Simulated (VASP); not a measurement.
# CdAg (Pm-3m) in VASP: a series of runs

The runs below take CdAg through single point, with r2SCAN.

Everything below comes from runs of VASP 6.6.1. Logs are shortened: lines on timing, memory, paths and dates and some standing lists are left out, and cuts for length are marked.

### 1 The cell of the first run

It takes space group Pm-3m (No. 221, cubic). The conventional cell has a = 3.323 Å, b = 3.323 Å, c = 3.323 Å, α = 90.00°, β = 90.00°, γ = 90.00°. Cd (site symmetry m-3m) has 8 Ag at 2.88 Å and 6 Cd at 3.32 Å within 3.8 Å. Ag (site symmetry m-3m) has 8 Cd at 2.88 Å and 6 Ag at 3.32 Å within 3.8 Å.

### 2 Single point, r2SCAN

Input file POSCAR:

```
CdAg
1.0
    3.3231941900      0.0000000000      0.0000000000
    0.0000000000      3.3231941900      0.0000000000
    0.0000000000      0.0000000000      3.3231941900
Cd Ag
1 1
Direct
    0.5000000000      0.5000000000      0.5000000000
    0.0000000000      0.0000000000      0.0000000000
```

Input file INCAR.step1:

```
SYSTEM = CdAg
  PREC = Accurate
  ENCUT = 700
  ISMEAR = -1
  SIGMA = 0.1
  LREAL = .FALSE.
  LASPH = .TRUE.
  NELM = 120
  NBANDS = 26
  GGA = PE
  ALGO = Normal
  EDIFF = 1E-5
  LWAVE = .TRUE.
  LCHARG = .FALSE.
  GGA_COMPAT = .FALSE.
```

Input file INCAR.step2:

```
SYSTEM = CdAg
  PREC = Accurate
  ENCUT = 700
  EDIFF = 1E-6
  ISMEAR = -1
  SIGMA = 0.1
  LREAL = .FALSE.
  LASPH = .TRUE.
  NELM = 120
  ALGO = Normal
  ISIF = 2
  LWAVE = .FALSE.
  LCHARG = .FALSE.
  METAGGA = R2SCAN
  LMIXTAU = .TRUE.
  NBANDS = 26
  ISTART = 1
  GGA_COMPAT = .FALSE.
```

Input file KPOINTS:

```
Automatic mesh
0
G
  10 10 10
  0 0 0
```

Potentials or basis: VASP PAW PBE potentials, release 64 (Cd_sv_GW, Ag_sv_GW).

On the command line:

```bash
cat potpaw_PBE.64/Cd_sv_GW/POTCAR potpaw_PBE.64/Ag_sv_GW/POTCAR > POTCAR
cp INCAR.step1 INCAR
mpirun -np 1 vasp_std > vasp.out
cp INCAR.step2 INCAR
mpirun -np 1 vasp_std > vasp.out
```

OUTCAR:

```text
SYSTEM = CdAg
   PREC = Accurate
   ENCUT = 700
   EDIFF = 1E-6
   ISMEAR = -1
   LREAL = .FALSE.
   LASPH = .TRUE.
   NELM = 120
   ISIF = 2
   METAGGA = R2SCAN
   ISTART = 1

 ion  position               nearest neighbor table
   1  0.500  0.500  0.500-
   2  0.000  0.000  0.000-

  LATTYP: Found a simple cubic cell.
 ALAT       =     3.3231941900

  Lattice vectors:

 A1 = (   3.3231941900,   0.0000000000,   0.0000000000)
 A2 = (   0.0000000000,   3.3231941900,   0.0000000000)
 A3 = (   0.0000000000,   0.0000000000,   3.3231941900)

Analysis of symmetry for initial positions (statically):
=====================================================================
 Subroutine PRICEL returns:
 Original cell was already a primitive cell.

 Routine SETGRP: Setting up the symmetry group for a
 simple cubic supercell.

 Subroutine GETGRP returns: Found 48 space group operations
 (whereof 48 operations were pure point group operations)
 out of a pool of 48 trial point group operations.

The static configuration has the point symmetry O_h .

Analysis of symmetry for dynamics (positions and initial velocities):
=====================================================================
 Subroutine PRICEL returns:
 Original cell was already a primitive cell.

 Routine SETGRP: Setting up the symmetry group for a
 simple cubic supercell.

 Subroutine GETGRP returns: Found 48 space group operations
 (whereof 48 operations were pure point group operations)
 out of a pool of 48 trial point group operations.

The dynamic configuration has the point symmetry O_h .

 Subroutine INISYM returns: Found 48 space group operations
 (whereof 48 operations are pure point group operations),
 and found     1 'primitive' translations

----------------------------------------------------------------------------------------

                                     Primitive cell

  volume of cell :      36.7001

  direct lattice vectors                    reciprocal lattice vectors
     3.323194190  0.000000000  0.000000000     0.300915307  0.000000000  0.000000000
     0.000000000  3.323194190  0.000000000     0.000000000  0.300915307  0.000000000
     0.000000000  0.000000000  3.323194190     0.000000000  0.000000000  0.300915307

  length of vectors
     3.323194190  3.323194190  3.323194190     0.300915307  0.300915307  0.300915307

  position of ions in fractional coordinates (direct lattice)
     0.500000000  0.500000000  0.500000000
     0.000000000  0.000000000  0.000000000

  ion indices of the primitive-cell ions
   primitive index   ion index
                 1           1
                 2           2

----------------------------------------------------------------------------------------

 KPOINTS: Automatic mesh

Automatic generation of k-mesh.
 Grid dimensions read from file:
 generate k-points for:   10   10   10

 Generating k-lattice:

  Cartesian coordinates                     Fractional coordinates (reciprocal lattice)
     0.030091531  0.000000000  0.000000000     0.100000000  0.000000000  0.000000000
     0.000000000  0.030091531  0.000000000     0.000000000  0.100000000  0.000000000
     0.000000000  0.000000000  0.030091531     0.000000000  0.000000000  0.100000000

  Length of vectors
     0.030091531  0.030091531  0.030091531

  Shift w.r.t. Gamma in fractional coordinates (k-lattice)
     0.000000000  0.000000000  0.000000000

 Subroutine IBZKPT returns following result:
 ===========================================

 Found     56 irreducible k-points:

 Following reciprocal coordinates:
            Coordinates               Weight
  0.000000  0.000000  0.000000      1.000000
  0.100000  0.000000  0.000000      6.000000
  0.200000  0.000000  0.000000      6.000000
  0.300000  0.000000  0.000000      6.000000
  0.400000  0.000000  0.000000      6.000000
  0.500000  0.000000  0.000000      3.000000
[... 16 lines left out ...]
  0.200000  0.100000  0.100000     24.000000
  0.300000  0.100000  0.100000     24.000000
 [... further k-points ...]
   k-points           NKPTS =     56   k-points in BZ     NKDIM =     56   number of bands    NBANDS=     26
   number of dos      NEDOS =    301   number of ions     NIONS =      2
   total plane-waves  NPLWV =  27000
   dimension x,y,z NGX =    30 NGY =   30 NGZ =   30
   dimension x,y,z NGXF=    60 NGYF=   60 NGZF=   60
   ions per type =               1   1
   NGX,Y,Z   is equivalent  to a cutoff of  15.01, 15.01, 15.01 a.u.
   NGXF,Y,Z  is equivalent  to a cutoff of  30.02, 30.02, 30.02 a.u.
 SYSTEM =  CdAg
   PREC   = accura    normal or accurate (medium, high low for compatibility)
   ISTART =      1    job   : 0-new  1-cont  2-samecut
   ICHARG =      0    charge: 1-file 2-atom 10-const
   ISPIN  =      1    spin polarized calculation?
   LNONCOLLINEAR =      F non collinear calculations
   LSORBIT =      F    spin-orbit coupling
   LASPH  =      T    aspherical Exc in radial PAW
   ENCUT  =  700.0 eV  51.45 Ry    7.17 a.u.   7.17  7.17  7.17*2*pi/ulx,y,z
   NELM   =    120;   NELMIN=  2; NELMDL=  0     # of ELM steps
   EDIFF  = 0.1E-05   stopping-criterion for ELM
   LREAL  =      F    real-space projection
   EDIFFG = 0.1E-04   stopping-criterion for IOM
   NSW    =      0    number of steps for IOM
   IBRION =     -1    ionic relax: 0-MD 1-quasi-New 2-CG
   NFREE  =      0    steps in history (QN), initial steepest desc. (CG)
   ISIF   =      2    stress and relaxation
   ISYM   =      2    0-nonsym 1-usesym 2-fastsym
   POTIM  = 0.5000    time-step for ionic-motion
   TEBEG  =    0.0;   TEEND  =   0.0 temperature during run
   PSTRESS=    0.0 pullay stress
   NELECT =      39.0000    total number of electrons
   NUPDOWN=      -1.0000    fix difference up-down
   EMIN   =  10.00;   EMAX   =-10.00  energy-range for DOS
   EFERMI =   0.00;   METHOD = LEGACY
   ISMEAR =    -1;   SIGMA  =   0.10  broadening in eV -4-tet -1-fermi 0-gaus
   EFERMI_NEDOS =   21; number of points for ismear=-14 and -15
   IALGO  =     38    algorithm
   IMIX   =      4    mixing-type and parameters
     AMIX     =   0.40;   BMIX     =  1.00
     AMIX_MAG =   1.60;   BMIX_MAG =  1.00
  volume/ion in A,a.u.               =      18.35       123.83
  Fermi-wavevector in a.u.,A,eV,Ry     =   1.670606  3.156987 37.972822  2.790924
  Thomas-Fermi vector in A             =   2.756074
   LORBIT       =      0    0 simple, 1 ext, 2 COOP (PROOUT), +10 PAW based schemes
   METAGGA = R2SCAN    functional components
   LHFCALC =     F    Hartree Fock is set to
   AEXX    =    0.0000 exact exchange contribution
   IVDW    =     0    specifies the selected vdW correction
   LEPSILON=     F    determine dielectric tensor
   LRPA    =     F    only Hartree local field effects (RPA)
 non-spin polarized calculation
  energy-cutoff  :      700.00
  volume of cell :       36.70
 maximum number of plane-waves:      1568
 NGX is ok and might be reduce to    30
   NGX = 15   NGY = 15   NGZ = 15

 number of electron      38.9999988 magnetization

 Free energy of the ion-electron system (eV)
  ---------------------------------------------------
  ext. energy  EPLUGINS =         0.00000000
  ---------------------------------------------------
  free energy    TOTEN  =       -39.52490849 eV

  energy without entropy =      -39.50581297  energy(sigma->0) =      -39.51536073

 E-fermi :   7.4946     XC(G=0): -13.0221

 val. band max:        7.4775236065   @ k =   0.4000   0.4000   0.4000
 cond. band min:       7.5740136454   @ k =   0.3000   0.1000   0.1000
 fundamental gap:      0.0964900389
 Fermi energy:         7.4945892560

 k-point     1 :       0.0000    0.0000    0.0000
  band No.  band energies     occupation
      1     -98.5831      2.00000
      2     -87.8287      2.00000
      3     -58.7133      2.00000
      4     -58.7133      2.00000
      5     -58.7133      2.00000
      6     -50.4293      2.00000
[... 18 lines left out ...]
     25      18.5209      0.00000
     26      24.3733      0.00000

 k-point     2 :       0.1000    0.0000    0.0000
  band No.  band energies     occupation
      1     -98.5830      2.00000
      2     -87.8286      2.00000
      3     -58.7141      2.00000
      4     -58.7132      2.00000
      5     -58.7132      2.00000
      6     -50.4309      2.00000
[... 18 lines left out ...]
     25      19.6525      0.00000
     26      23.8352      0.00000

 k-point     3 :       0.2000    0.0000    0.0000
  band No.  band energies     occupation
      1     -98.5829      2.00000
      2     -87.8284      2.00000
      3     -58.7162      2.00000
      4     -58.7130      2.00000
      5     -58.7130      2.00000
      6     -50.4350      2.00000
[... 18 lines left out ...]
     25      22.4089      0.00000
     26      22.7408      0.00000

 k-point     4 :       0.3000    0.0000    0.0000
  band No.  band energies     occupation
      1     -98.5828      2.00000
      2     -87.8282      2.00000
      3     -58.7189      2.00000
      4     -58.7128      2.00000
      5     -58.7128      2.00000
      6     -50.4401      2.00000
[... 18 lines left out ...]
     25      21.7028      0.00000
     26      22.3941      0.00000

 k-point     5 :       0.4000    0.0000    0.0000
  band No.  band energies     occupation
      1     -98.5827      2.00000
      2     -87.8280      2.00000
      3     -58.7211      2.00000
      4     -58.7126      2.00000
      5     -58.7126      2.00000
      6     -50.4442      2.00000
[... 18 lines left out ...]
     25      20.4252      0.00000
     26      20.4526      0.00000

 k-point     6 :       0.5000    0.0000    0.0000
  band No.  band energies     occupation
      1     -98.5827      2.00000
      2     -87.8280      2.00000
      3     -58.7219      2.00000
      4     -58.7125      2.00000
      5     -58.7125      2.00000
      6     -50.4458      2.00000
[... 427 lines left out ...]
 k-point    21 :       0.5000    0.5000    0.0000
  band No.  band energies     occupation
      1     -98.5823      2.00000
      2     -87.8272      2.00000
      3     -58.7215      2.00000
      4     -58.7215      2.00000
      5     -58.7119      2.00000
      6     -50.4439      2.00000
[... 18 lines left out ...]
     25      19.5384      0.00000
     26      20.8588      0.00000

 k-point    22 :       0.1000    0.1000    0.1000
  band No.  band energies     occupation
      1     -98.5829      2.00000
      2     -87.8284      2.00000
      3     -58.7140      2.00000
      4     -58.7140      2.00000
      5     -58.7139      2.00000
      6     -50.4308      2.00000
[... 18 lines left out ...]
     25      19.8129      0.00000
     26      23.0672      0.00000

 k-point    23 :       0.2000    0.1000    0.1000
  band No.  band energies     occupation
      1     -98.5828      2.00000
      2     -87.8283      2.00000
      3     -58.7161      2.00000
      4     -58.7138      2.00000
      5     -58.7138      2.00000
      6     -50.4348      2.00000
[... 18 lines left out ...]
     25      21.5195      0.00000
     26      21.9283      0.00000

 k-point    24 :       0.3000    0.1000    0.1000
  band No.  band energies     occupation
      1     -98.5827      2.00000
      2     -87.8281      2.00000
      3     -58.7188      2.00000
      4     -58.7136      2.00000
      5     -58.7136      2.00000
      6     -50.4398      2.00000
[... 18 lines left out ...]
     25      20.2965      0.00000
     26      20.5370      0.00000

 [... further k-points ...]

------------------------ aborting loop because EDIFF is reached ----------------------------------------

  FORCE on cell =-STRESS in cart. coord.  units (eV):
  Direction    XX          YY          ZZ          XY          YZ          ZX
  --------------------------------------------------------------------------------------
  -------------------------------------------------------------------------------------
  Total        0.4110493      0.4110493      0.4110493     -0.0000000      0.0000000      0.0000000
  in kB       17.9447475     17.9447475     17.9447475     -0.0000000      0.0000000      0.0000000
  external PRESSURE =      17.9447475 kB  Pullay stress =       0.0000000 kB

 VOLUME and BASIS-vectors are now :
 -----------------------------------------------------------------------------
  energy-cutoff  :      700.00
  volume of cell :       36.70
      direct lattice vectors                 reciprocal lattice vectors
     3.323194190  0.000000000  0.000000000     0.300915307  0.000000000  0.000000000
     0.000000000  3.323194190  0.000000000     0.000000000  0.300915307  0.000000000
     0.000000000  0.000000000  3.323194190     0.000000000  0.000000000  0.300915307

 POSITION                                       TOTAL-FORCE (eV/Angst)
 -----------------------------------------------------------------------------------
      1.66160      1.66160      1.66160         0.000000      0.000000      0.000000
      0.00000      0.00000      0.00000         0.000000      0.000000      0.000000
 -----------------------------------------------------------------------------------
    total drift:                                0.000000      0.000000      0.000000

  FREE ENERGIE OF THE ION-ELECTRON SYSTEM (eV)
  ---------------------------------------------------
  free  energy   TOTEN  =       -39.5249084901 eV

  energy  without entropy=      -39.5058129670  energy(sigma->0) =      -39.51536073
```

Run time: 3 min. Hardware: 1 thread of Intel Xeon Platinum 8488C (Sapphire Rapids), shared host; peak memory 0.26 GiB.

What came out:

- Free energy: -39.5249 eV
- Pressure: 1.8 GPa
- Band gap on the k mesh: zero (an odd number of electrons rules out a gap without spin polarisation)

Levels at points of the mesh, in eV from the Fermi level:
```tsv
k point	band 16	band 17	band 18	band 19	band 20	band 21	band 22	band 23	band 24	band 25
(0.00, 0.00, 0.00)	-5.66	-4.74	-4.74	-4.74	5.24	5.24	5.24	10.17	11.03	11.03
(0.50, 0.00, 0.00)	-5.42	-5.42	-4.94	-4.91	-3.13	10.76	10.76	11.16	11.16	11.65
(0.50, 0.50, 0.00)	-4.85	-4.85	-4.49	-1.59	-1.59	1.45	1.92	11.86	12.04	12.04
(0.50, 0.50, 0.50)	-6.24	-4.46	-4.46	2.67	4.24	4.24	4.24	4.36	4.36	4.36
```

Caveat: the PAW data sets were made with another functional, which shifts forces and pressure a little.

### 3 Single point, r2SCAN

This run uses another cell than the first one, of 17.98 Å³/atom.

Input file POSCAR:

```
CdAg
1.0
    3.3004318700      0.0000000000      0.0000000000
    0.0000000000      3.3004318700      0.0000000000
    0.0000000000      0.0000000000      3.3004318700
Cd Ag
1 1
Direct
    0.5000000000      0.5000000000      0.5000000000
    0.0000000000      0.0000000000      0.0000000000
```

Input file INCAR.step1:

```
PREC = Accurate
ENCUT = 700
ISMEAR = -1
SIGMA = 0.1
LREAL = False
LASPH = True
NELM = 120
NBANDS = 26
GGA = PE
ALGO = Normal
EDIFF = 1E-5
LWAVE = True
LCHARG = False
GGA_COMPAT = False
```

Input file INCAR.step2:

```
PREC = Accurate
ENCUT = 700
EDIFF = 1E-6
ISMEAR = -1
SIGMA = 0.1
LREAL = False
LASPH = True
NELM = 120
ALGO = Normal
ISIF = 2
LWAVE = False
LCHARG = False
METAGGA = R2SCAN
LMIXTAU = True
NBANDS = 26
ISTART = 1
GGA_COMPAT = False
```

Input file KPOINTS:

```
regular mesh
0
Gamma
  10 10 10
```

Potentials or basis: VASP PAW PBE potentials, release 64 (Cd_sv_GW, Ag_sv_GW).

On the command line:

```bash
cat potpaw_PBE.64/Cd_sv_GW/POTCAR potpaw_PBE.64/Ag_sv_GW/POTCAR > POTCAR
cp INCAR.step1 INCAR
mpirun -np 1 vasp_std > vasp.out
cp INCAR.step2 INCAR
mpirun -np 1 vasp_std > vasp.out
```

Wall time 6.5 min (1 thread of AMD EPYC 7R43 (Zen 3), shared host); peak memory 0.22 GiB.

It converged, with:

* Free energy: -39.5113 eV
* Pressure: 3.9 GPa
* Band gap on the k mesh: zero (an odd number of electrons rules out a gap without spin polarisation)

Levels at points of the mesh, in eV from the Fermi level:
| k point | band 18 | band 19 | band 20 | band 21 | band 22 | band 23 |
| --- | --- | --- | --- | --- | --- | --- |
| (0.00, 0.00, 0.00) | -4.79 | -4.79 | 5.28 | 5.28 | 5.28 | 10.44 |
| (0.50, 0.00, 0.00) | -5.01 | -4.98 | -3.17 | 10.93 | 10.93 | 11.30 |
| (0.50, 0.50, 0.00) | -4.54 | -1.66 | -1.66 | 1.54 | 1.99 | 12.02 |
| (0.50, 0.50, 0.50) | -4.51 | 2.77 | 4.28 | 4.28 | 4.28 | 4.42 |

Caveat: the cell stands under pressure; the PAW data sets were made with another functional, which shifts forces and pressure a little.

The gap in the log of VASP goes by the Fermi energy; the results here count the filled bands.